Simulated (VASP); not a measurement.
# SrVO3: phonons from a supercell, part 3 of 4

How does the lattice of SrVO3 vibrate? The start is a cell from a database of measured crystal structures.

VASP 6.6.1, plane waves and PAW; the level of theory is named at each step.

Still holding for the runs below: The magnetic state follows from one typed start and may not be the lowest. Oxides and halides of V are often magnetic insulators, and a metal at this level, without U or exact exchange, may be an artefact.

So far. Step 2 (Relax the host): The run ended after 3 ionic steps, 0.008 eV below its first step, once forces and stress met EDIFFG = -0.02. Step 3 (Tight relaxation): The run ended after 3 ionic steps, 0.001 eV below its first step, once forces and stress met EDIFFG = -0.002.

## (4) Force constants in the supercell

This step: PBEsol, spin-polarised from a ferromagnetic start; plane waves and PAW (Sr_sv, V_sv, O) (VASP 6.6.1).

System of this step: SrVO3. The structure is cubic, space group Pm-3m (No. 221). Conventional cell: a = 3.814 Å, b = 3.814 Å, c = 3.814 Å, α = 90.00°, β = 90.00°, γ = 90.00°. Nearest to Sr lie 12 O at 2.70 Å. V has 6 O at 1.91 Å nearest. O has 2 V at 1.91 Å and 4 Sr at 2.70 Å nearest. Farther neighbours and most contacts between anions are not listed.

Each independent atom is moved by 0.015 Å both ways; the forces give the force constants out to half the supercell.

Contents of INCAR:

```
SYSTEM = SrVO3
PREC = Accurate
ENCUT = 480
EDIFF = 1E-07
NELM = 120
ISMEAR = 1
SIGMA = 0.2
LREAL = Auto
ALGO = Fast
GGA = PS
NBANDS = 192
ISPIN = 2
MAGMOM = 0 0 0 0 0 0 0 0 2 2 2 2 2 2 2 2 0 0 0 0 0 0 0 0 0 0 0 0 0 0 0 0 0 0 0 0 0 0 0 0
LASPH = .TRUE.
LMAXMIX = 4
LWAVE = .FALSE.
LCHARG = .FALSE.
KPAR = 4
IBRION = 6
NSW = 1
NFREE = 2
POTIM = 0.015
ISIF = 0
ADDGRID = .TRUE.
```

Contents of POSCAR:

```
SrVO3
1.0
    7.6276308424      0.0000000000      0.0000000000
    0.0000000000      7.6276308424      0.0000000000
    0.0000000000      0.0000000000      7.6276308424
Sr V O
8 8 24
Direct
    0.2500000000      0.2500000000      0.2500000000
    0.2500000000      0.2500000000      0.7500000000
    0.2500000000      0.7500000000      0.2500000000
    0.2500000000      0.7500000000      0.7500000000
    0.7500000000      0.2500000000      0.2500000000
    0.7500000000      0.2500000000      0.7500000000
    0.7500000000      0.7500000000      0.2500000000
    0.7500000000      0.7500000000      0.7500000000
    0.0000000000      0.0000000000      0.0000000000
    0.0000000000      0.0000000000      0.5000000000
    0.0000000000      0.5000000000      0.0000000000
    0.0000000000      0.5000000000      0.5000000000
    0.5000000000      0.0000000000      0.0000000000
    0.5000000000      0.0000000000      0.5000000000
    0.5000000000      0.5000000000      0.0000000000
    0.5000000000      0.5000000000      0.5000000000
    0.0000000000      0.0000000000      0.2500000000
    0.0000000000      0.0000000000      0.7500000000
    0.0000000000      0.5000000000      0.2500000000
    0.0000000000      0.5000000000      0.7500000000
    0.5000000000      0.0000000000      0.2500000000
    0.5000000000      0.0000000000      0.7500000000
    0.5000000000      0.5000000000      0.2500000000
    0.5000000000      0.5000000000      0.7500000000
    0.0000000000      0.2500000000      0.0000000000
    0.0000000000      0.2500000000      0.5000000000
    0.0000000000      0.7500000000      0.0000000000
    0.0000000000      0.7500000000      0.5000000000
    0.5000000000      0.2500000000      0.0000000000
    0.5000000000      0.2500000000      0.5000000000
    0.5000000000      0.7500000000      0.0000000000
    0.5000000000      0.7500000000      0.5000000000
    0.2500000000      0.0000000000      0.0000000000
    0.2500000000      0.0000000000      0.5000000000
    0.2500000000      0.5000000000      0.0000000000
    0.2500000000      0.5000000000      0.5000000000
    0.7500000000      0.0000000000      0.0000000000
    0.7500000000      0.0000000000      0.5000000000
    0.7500000000      0.5000000000      0.0000000000
    0.7500000000      0.5000000000      0.5000000000
```

Contents of KPOINTS:

```
Automatic mesh
0
Gamma
4 4 4
0 0 0
```

PAW data sets: Sr_sv, V_sv and O (PBE family, release 64).

Command:

```bash
$ mpirun -np 4 vasp_std
```

The log of the run:

```text
[banner, memory and clock lines left out]
running    4 mpi-ranks, on    1 nodes
 distrk:  each k-point on    1 cores,    4 groups
 distr:  one band on    1 cores,    1 groups

 POSCAR found type information on POSCAR SrV O
 POSCAR found :  3 types and      40 ions
 [... a notice as in an earlier step ...]

 LDA part: xc-table for (Slater+PW92), standard interpolation
 POSCAR, INCAR and KPOINTS ok, starting setup
 FFT: planning ... GRIDC
 FFT: planning ... GRID_SOFT
 FFT: planning ... GRID
 WAVECAR not read
 entering main loop
       N       E                     dE             d eps       ncg     rms          rms(c)
DAV:   1     0.383998501419E+04    0.38400E+04   -0.17513E+05  7848   0.170E+03
DAV:   2     0.103830492212E+03   -0.37362E+04   -0.35930E+04  8136   0.507E+02
DAV:   3    -0.385456460062E+03   -0.48929E+03   -0.48287E+03  9312   0.174E+02
DAV:   4    -0.405609827753E+03   -0.20153E+02   -0.19905E+02  9712   0.354E+01
DAV:   5    -0.406598412409E+03   -0.98858E+00   -0.98003E+00 12848   0.636E+00    0.118E+02
RMM:   6    -0.337517508161E+03    0.69081E+02   -0.56688E+02  8929   0.534E+01    0.443E+01
RMM:   7    -0.331944767400E+03    0.55727E+01   -0.80994E+01  7870   0.256E+01    0.477E+01
RMM:   8    -0.330730082386E+03    0.12147E+01   -0.17229E+01  8684   0.104E+01    0.974E+00
RMM:   9    -0.331154888538E+03   -0.42481E+00   -0.37640E+00  9835   0.336E+00    0.672E+00
RMM:  10    -0.331080661282E+03    0.74227E-01   -0.83236E-01  9613   0.203E+00    0.186E+00
RMM:  11    -0.331101044950E+03   -0.20384E-01   -0.33784E-01  9891   0.103E+00    0.918E-01
RMM:  12    -0.331110875980E+03   -0.98310E-02   -0.11552E-01 11577   0.502E-01    0.602E-01
RMM:  13    -0.331113606725E+03   -0.27307E-02   -0.54167E-02 11337   0.320E-01    0.230E-01
RMM:  14    -0.331115445452E+03   -0.18387E-02   -0.22797E-02 11919   0.208E-01    0.125E-01
WARNING in EDDRMM: call to ZHEGV failed, returncode =   6  3    119
RMM:  15    -0.331116241879E+03   -0.79643E-03   -0.84070E-03 12994   0.116E-01    0.125E-01
WARNING in EDDRMM: call to ZHEGV failed, returncode =   8  4     90
WARNING in EDDRMM: call to ZHEGV failed, returncode =   8  4    123
WARNING in EDDRMM: call to ZHEGV failed, returncode =   6  3    151
WARNING in EDDRMM: call to ZHEGV failed, returncode =   8  4    142
RMM:  16    -0.331116649244E+03   -0.40736E-03   -0.41673E-03 13218   0.733E-02    0.155E-01
WARNING in EDDRMM: call to ZHEGV failed, returncode =   8  4    133
WARNING in EDDRMM: call to ZHEGV failed, returncode =   6  3     99
WARNING in EDDRMM: call to ZHEGV failed, returncode =   6  3    133
RMM:  17    -0.331116842634E+03   -0.19339E-03   -0.17749E-03 12217   0.626E-02    0.142E-01
WARNING in EDDRMM: call to ZHEGV failed, returncode =   8  4    130
WARNING in EDDRMM: call to ZHEGV failed, returncode =   8  4    131
RMM:  18    -0.331116946675E+03   -0.10404E-03   -0.10870E-03 12904   0.395E-02    0.129E-01
WARNING in EDDRMM: call to ZHEGV failed, returncode =   8  4     91
WARNING in EDDRMM: call to ZHEGV failed, returncode =   8  4    134
WARNING in EDDRMM: call to ZHEGV failed, returncode =   6  3    106
WARNING in EDDRMM: call to ZHEGV failed, returncode =   8  4    107
WARNING in EDDRMM: call to ZHEGV failed, returncode =   6  3     93
WARNING in EDDRMM: call to ZHEGV failed, returncode =   8  4     99
WARNING in EDDRMM: call to ZHEGV failed, returncode =   6  3    106
WARNING in EDDRMM: call to ZHEGV failed, returncode =   8  4     99
WARNING in EDDRMM: call to ZHEGV failed, returncode =   8  4    102
WARNING in EDDRMM: call to ZHEGV failed, returncode =   8  4    111
WARNING in EDDRMM: call to ZHEGV failed, returncode =   8  4    117
WARNING in EDDRMM: call to ZHEGV failed, returncode =   8  4    122
WARNING in EDDRMM: call to ZHEGV failed, returncode =   8  4     96
RMM:  19    -0.331116988760E+03   -0.42085E-04   -0.48076E-04 13195   0.262E-02    0.137E-01
WARNING in EDDRMM: call to ZHEGV failed, returncode =   8  4    100
WARNING in EDDRMM: call to ZHEGV failed, returncode =   6  3    135
WARNING in EDDRMM: call to ZHEGV failed, returncode =   6  3    160
WARNING in EDDRMM: call to ZHEGV failed, returncode =   6  3    103
WARNING in EDDRMM: call to ZHEGV failed, returncode =   6  3    104
WARNING in EDDRMM: call to ZHEGV failed, returncode =   6  3    113
WARNING in EDDRMM: call to ZHEGV failed, returncode =   8  4    119
WARNING in EDDRMM: call to ZHEGV failed, returncode =   6  3    130
WARNING in EDDRMM: call to ZHEGV failed, returncode =   6  3    137
WARNING in EDDRMM: call to ZHEGV failed, returncode =   6  3     90
WARNING in EDDRMM: call to ZHEGV failed, returncode =   6  3     91
WARNING in EDDRMM: call to ZHEGV failed, returncode =   8  4    159
WARNING in EDDRMM: call to ZHEGV failed, returncode =   6  3     93
WARNING in EDDRMM: call to ZHEGV failed, returncode =   8  4    151
WARNING in EDDRMM: call to ZHEGV failed, returncode =   6  3    126
RMM:  20    -0.331116991049E+03   -0.22893E-05   -0.21349E-04 13013   0.192E-02    0.145E-01
WARNING in EDDRMM: call to ZHEGV failed, returncode =   6  3    110
WARNING in EDDRMM: call to ZHEGV failed, returncode =   6  3    122
WARNING in EDDRMM: call to ZHEGV failed, returncode =   6  3    145
WARNING in EDDRMM: call to ZHEGV failed, returncode =   6  3    117
WARNING in EDDRMM: call to ZHEGV failed, returncode =   8  4    131
WARNING in EDDRMM: call to ZHEGV failed, returncode =   8  4    140
WARNING in EDDRMM: call to ZHEGV failed, returncode =   6  3    155
WARNING in EDDRMM: call to ZHEGV failed, returncode =   6  3    156
WARNING in EDDRMM: call to ZHEGV failed, returncode =   8  4    149
WARNING in EDDRMM: call to ZHEGV failed, returncode =   8  4    129
RMM:  21    -0.331116986903E+03    0.41457E-05   -0.14030E-04 12676   0.141E-02    0.148E-01
RMM:  22    -0.331116856706E+03    0.13020E-03   -0.30037E-04 12944   0.413E-02    0.152E-01
RMM:  23    -0.331116870446E+03   -0.13741E-04   -0.10473E-04 11734   0.206E-02    0.937E-02
WARNING in EDDRMM: call to ZHEGV failed, returncode =   8  4    112
WARNING in EDDRMM: call to ZHEGV failed, returncode =   8  4    123
WARNING in EDDRMM: call to ZHEGV failed, returncode =   8  4    148
WARNING in EDDRMM: call to ZHEGV failed, returncode =   8  4    108
WARNING in EDDRMM: call to ZHEGV failed, returncode =   8  4    125
WARNING in EDDRMM: call to ZHEGV failed, returncode =   8  4    126
WARNING in EDDRMM: call to ZHEGV failed, returncode =   8  4    156
WARNING in EDDRMM: call to ZHEGV failed, returncode =   6  3     93
 num prob RMM:  24    -0.331116869608E+03    0.83822E-06   -0.33835E-05 12564   0.875E-03    0.940E-02
 num prob WARNING in EDDRMM: call to ZHEGV failed, returncode =   6  3    143
[...]
num prob  num prob  num prob WARNING in EDDRMM: call to ZHEGV failed, returncode =   8  4    133
 num prob WARNING in EDDRMM: call to ZHEGV failed, returncode =   6  3    153
[...]
num prob  num prob  num prob  num prob  num prob  num prob  num prob  num prob  num prob  num prob  num prob  num prob  num prob  num prob  num prob  num prob  num prob  num prob  num prob  num prob  num prob  num prob  num prob  num prob WARNING in EDDRMM: call to ZHEGV failed, returncode =   8  4    148
[...]
num prob  num prob WARNING in EDDRMM: call to ZHEGV failed, returncode =   8  4    154
 num prob  num prob  num prob  num prob  num prob  num prob  num prob  num prob  num prob  num prob  num prob  num prob  num prob WARNING in EDDRMM: call to ZHEGV failed, returncode =   6  3    159
 num prob  num prob  num prob  num prob  num prob  num prob  num prob  num prob  num prob  num prob  num prob WARNING in EDDRMM: call to ZHEGV failed, returncode =   8  4    146
 num prob  num prob  num prob  num prob  num prob  num prob  num prob  num prob WARNING in EDDRMM: call to ZHEGV failed, returncode =   8  4    140
   8 F= -.33111467E+03 E0= -.33109630E+03  d E =-.551332E-01  mag=     0.0034
 Finite differences progress:
  Degree of freedom:   4/  4
  Displacement:        1/  2
  Total:               7/  8
 bond charge predicted
       N       E                     dE             d eps       ncg     rms          rms(c)
DAV:   1    -0.331110003905E+03    0.46706E-02   -0.39410E+00 13888   0.378E+00    0.587E-01
RMM:   2    -0.331116798138E+03   -0.67942E-02   -0.63722E-02 13849   0.583E-01    0.831E-01
RMM:   3    -0.331115414829E+03    0.13833E-02   -0.63318E-03 14794   0.200E-01    0.530E-01
RMM:   4    -0.331116091074E+03   -0.67625E-03   -0.20101E-03 14476   0.113E-01    0.499E-01
RMM:   5    -0.331115453831E+03    0.63724E-03   -0.26712E-03 15620   0.128E-01    0.350E-01
RMM:   6    -0.331116074215E+03   -0.62038E-03   -0.13205E-03 15261   0.853E-02    0.485E-01
RMM:   7    -0.331114680536E+03    0.13937E-02   -0.54129E-04 14890   0.615E-02    0.611E-02
RMM:   8    -0.331114687263E+03   -0.67273E-05   -0.78740E-05 17191   0.184E-02    0.549E-02
RMM:   9    -0.331114676570E+03    0.10693E-04   -0.20497E-05 17935   0.107E-02    0.163E-02
RMM:  10    -0.331114676508E+03    0.62042E-07   -0.91753E-06 17030   0.699E-03    0.173E-02
RMM:  11    -0.331114676846E+03   -0.33791E-06   -0.59138E-06 17768   0.558E-03    0.186E-02
RMM:  12    -0.331114675009E+03    0.18368E-05   -0.32489E-06 16284   0.440E-03    0.497E-03
WARNING in EDDRMM: call to ZHEGV failed, returncode =   8  4     47
 num prob  num prob  num prob  num prob  num prob  num prob  num prob  num prob  num prob  num prob  num prob  num prob  num prob  num prob  num prob  num prob  num prob  num prob  num prob  num prob  num prob  num prob  num prob  num prob  num prob  num prob  num prob  num prob  num prob  num prob  num prob  num prob  num prob  num prob  num prob  num prob  num prob  num prob  num prob  num prob  num prob  num prob  [...]
 num prob  num prob  num prob  num prob  num prob  num prob  num prob  num prob  num prob  num prob  num prob  num prob  num prob  num prob  num prob  num prob  num prob  num prob WARNING in EDDRMM: call to ZHEGV failed, returncode =   8  4    157
 num prob  num prob  num prob  num prob  num prob  num prob  num prob  num prob  num prob  num prob  num prob  num prob  num prob  num prob  num prob  num prob  num prob  num prob  num prob  num prob  num prob  num prob  num prob  num prob  num prob  num prob  num prob  num prob  num prob  num prob  num prob  num prob  num prob  num prob  num prob  num prob  num prob  num prob  num prob  num prob  num prob  num prob  [...]
 num prob  num prob  num prob  num prob  num prob  num prob  num prob  num prob  num prob  num prob WARNING in EDDRMM: call to ZHEGV failed, returncode =   6  3    144
 num prob  num prob  num prob  num prob  num prob  num prob  num prob  num prob  num prob  num prob  num prob  num prob WARNING in EDDRMM: call to ZHEGV failed, returncode =   8  4    129
 num prob  num prob  num prob  num prob  num prob  num prob  num prob  num prob  num prob  num prob  num prob  num prob RMM:  14    -0.331013400263E+03    0.10128E+00    0.45056E+00  9856   0.121E-03    0.952E-02
WARNING in EDDRMM: call to ZHEGV failed, returncode =   8  4    152
 num prob  num prob  num prob  num prob  num prob  num prob  num prob  num prob  num prob  num prob  num prob  num prob  num prob  num prob  num prob  num prob  num prob  num prob  num prob  num prob RMM:  15    -0.331013395663E+03    0.46001E-05   -0.13773E-06 14387   0.483E-03    0.950E-02
 num prob  num prob  num prob  num prob  num prob  num prob  num prob  num prob  num prob  num prob  num prob  num prob  num prob  num prob  num prob  num prob  num prob  num prob  num prob  num prob  num prob  num prob  num prob  num prob  num prob  num prob  num prob  num prob  num prob  num prob  num prob  num prob  num prob  num prob  num prob  num prob  num prob  num prob  num prob  num prob  num prob  num prob  [...]
 num prob  num prob  num prob  num prob  num prob  num prob  num prob  num prob  num prob  num prob  num prob  num prob  num prob WARNING in EDDRMM: call to ZHEGV failed, returncode =   8  4    150
 num prob  num prob  num prob  num prob  num prob  num prob  num prob  num prob  num prob  num prob  num prob  num prob  num prob  num prob  num prob  num prob  num prob  num prob  num prob  num prob  num prob  num prob  num prob  num prob  num prob  num prob  num prob  num prob  num prob  num prob  num prob  num prob  num prob  num prob  num prob  num prob  num prob  num prob  num prob  num prob  num prob  num prob  num prob  num prob  num prob  num prob  num prob  num prob  num prob  num prob  num prob  num prob WARNING in EDDRMM: call to ZHEGV failed, returncode =   8  4    154
 num prob  num prob  num prob  num prob  num prob  num prob  num prob  num prob  num prob  num prob  num prob  num prob  num prob  num prob  num prob  num prob  num prob  num prob RMM:  17    -0.331013392800E+03    0.66675E-06   -0.10777E-07  9079   0.848E-04    0.950E-02
 num prob  num prob  num prob  num prob  num prob  num prob  num prob  num prob  num prob  num prob  num prob  num prob  num prob  num prob  num prob  num prob  num prob  num prob  num prob  num prob  num prob  num prob  num prob  num prob  num prob  num prob  num prob  num prob  num prob  num prob  num prob  num prob  num prob  num prob  num prob  num prob  num prob  num prob  num prob  num prob  num prob  num prob  [...]
 num prob  num prob  num prob  num prob  num prob  num prob  num prob  num prob  num prob  num prob  num prob  num prob  num prob  num prob RMM:  18    -0.331013392575E+03    0.22491E-06   -0.12187E-07  7829   0.734E-04    0.950E-02
 num prob  num prob  num prob  num prob  num prob  num prob  num prob  num prob  num prob  num prob  num prob  num prob  num prob  num prob  num prob  num prob  num prob  num prob  num prob  num prob  num prob  num prob  num prob  num prob  num prob  num prob  num prob WARNING in EDDRMM: call to ZHEGV failed, returncode =   8  4    139
 num prob  num prob  num prob  num prob  num prob  num prob  num prob  num prob  num prob  num prob  num prob  num prob  num prob  num prob  num prob  num prob  num prob RMM:  19    -0.331013393084E+03   -0.50946E-06   -0.67592E-07 11548   0.140E-03    0.954E-02
 num prob  num prob  num prob  num prob  num prob  num prob  num prob  num prob  num prob  num prob  num prob  num prob  num prob WARNING in EDDRMM: call to ZHEGV failed, returncode =   8  4    139
 num prob  num prob  num prob  num prob  num prob  num prob  num prob  num prob  num prob  num prob  num prob  num prob  num prob  num prob  num prob  num prob  num prob  num prob  num prob  num prob  num prob  num prob  num prob  num prob  num prob  num prob  num prob  num prob  num prob  num prob  num prob  num prob  num prob  num prob  num prob  num prob  num prob  num prob  num prob  num prob  num prob  num prob  [...]
   9 F= -.33101339E+03 E0= -.33099416E+03  d E =-.577046E-01  mag=     0.0092
 Finite differences progress:
  Degree of freedom:   4/  4
  Displacement:        2/  2
  Total:               8/  8
```

The job ended after 1.9 h (4 MPI ranks of AMD EPYC 9R45, shared host; peak memory 16 GiB).

(Continued in part 4 of 4.)

[Lines on the potential files, build, host, timing and source positions are cut from VASP's logs without a mark.]

[Logs are printed without paths, hosts, clocks, repeated set-up lines and the standing remarks that a program may print on its own settings, such as how far it seeks lower states.]

[Hosts, paths, dates, database ids (printed as entryN), source tags and the programs' standing remarks are cut or masked in the printed files.]

[Runs that stopped without an error message from VASP are left out.]
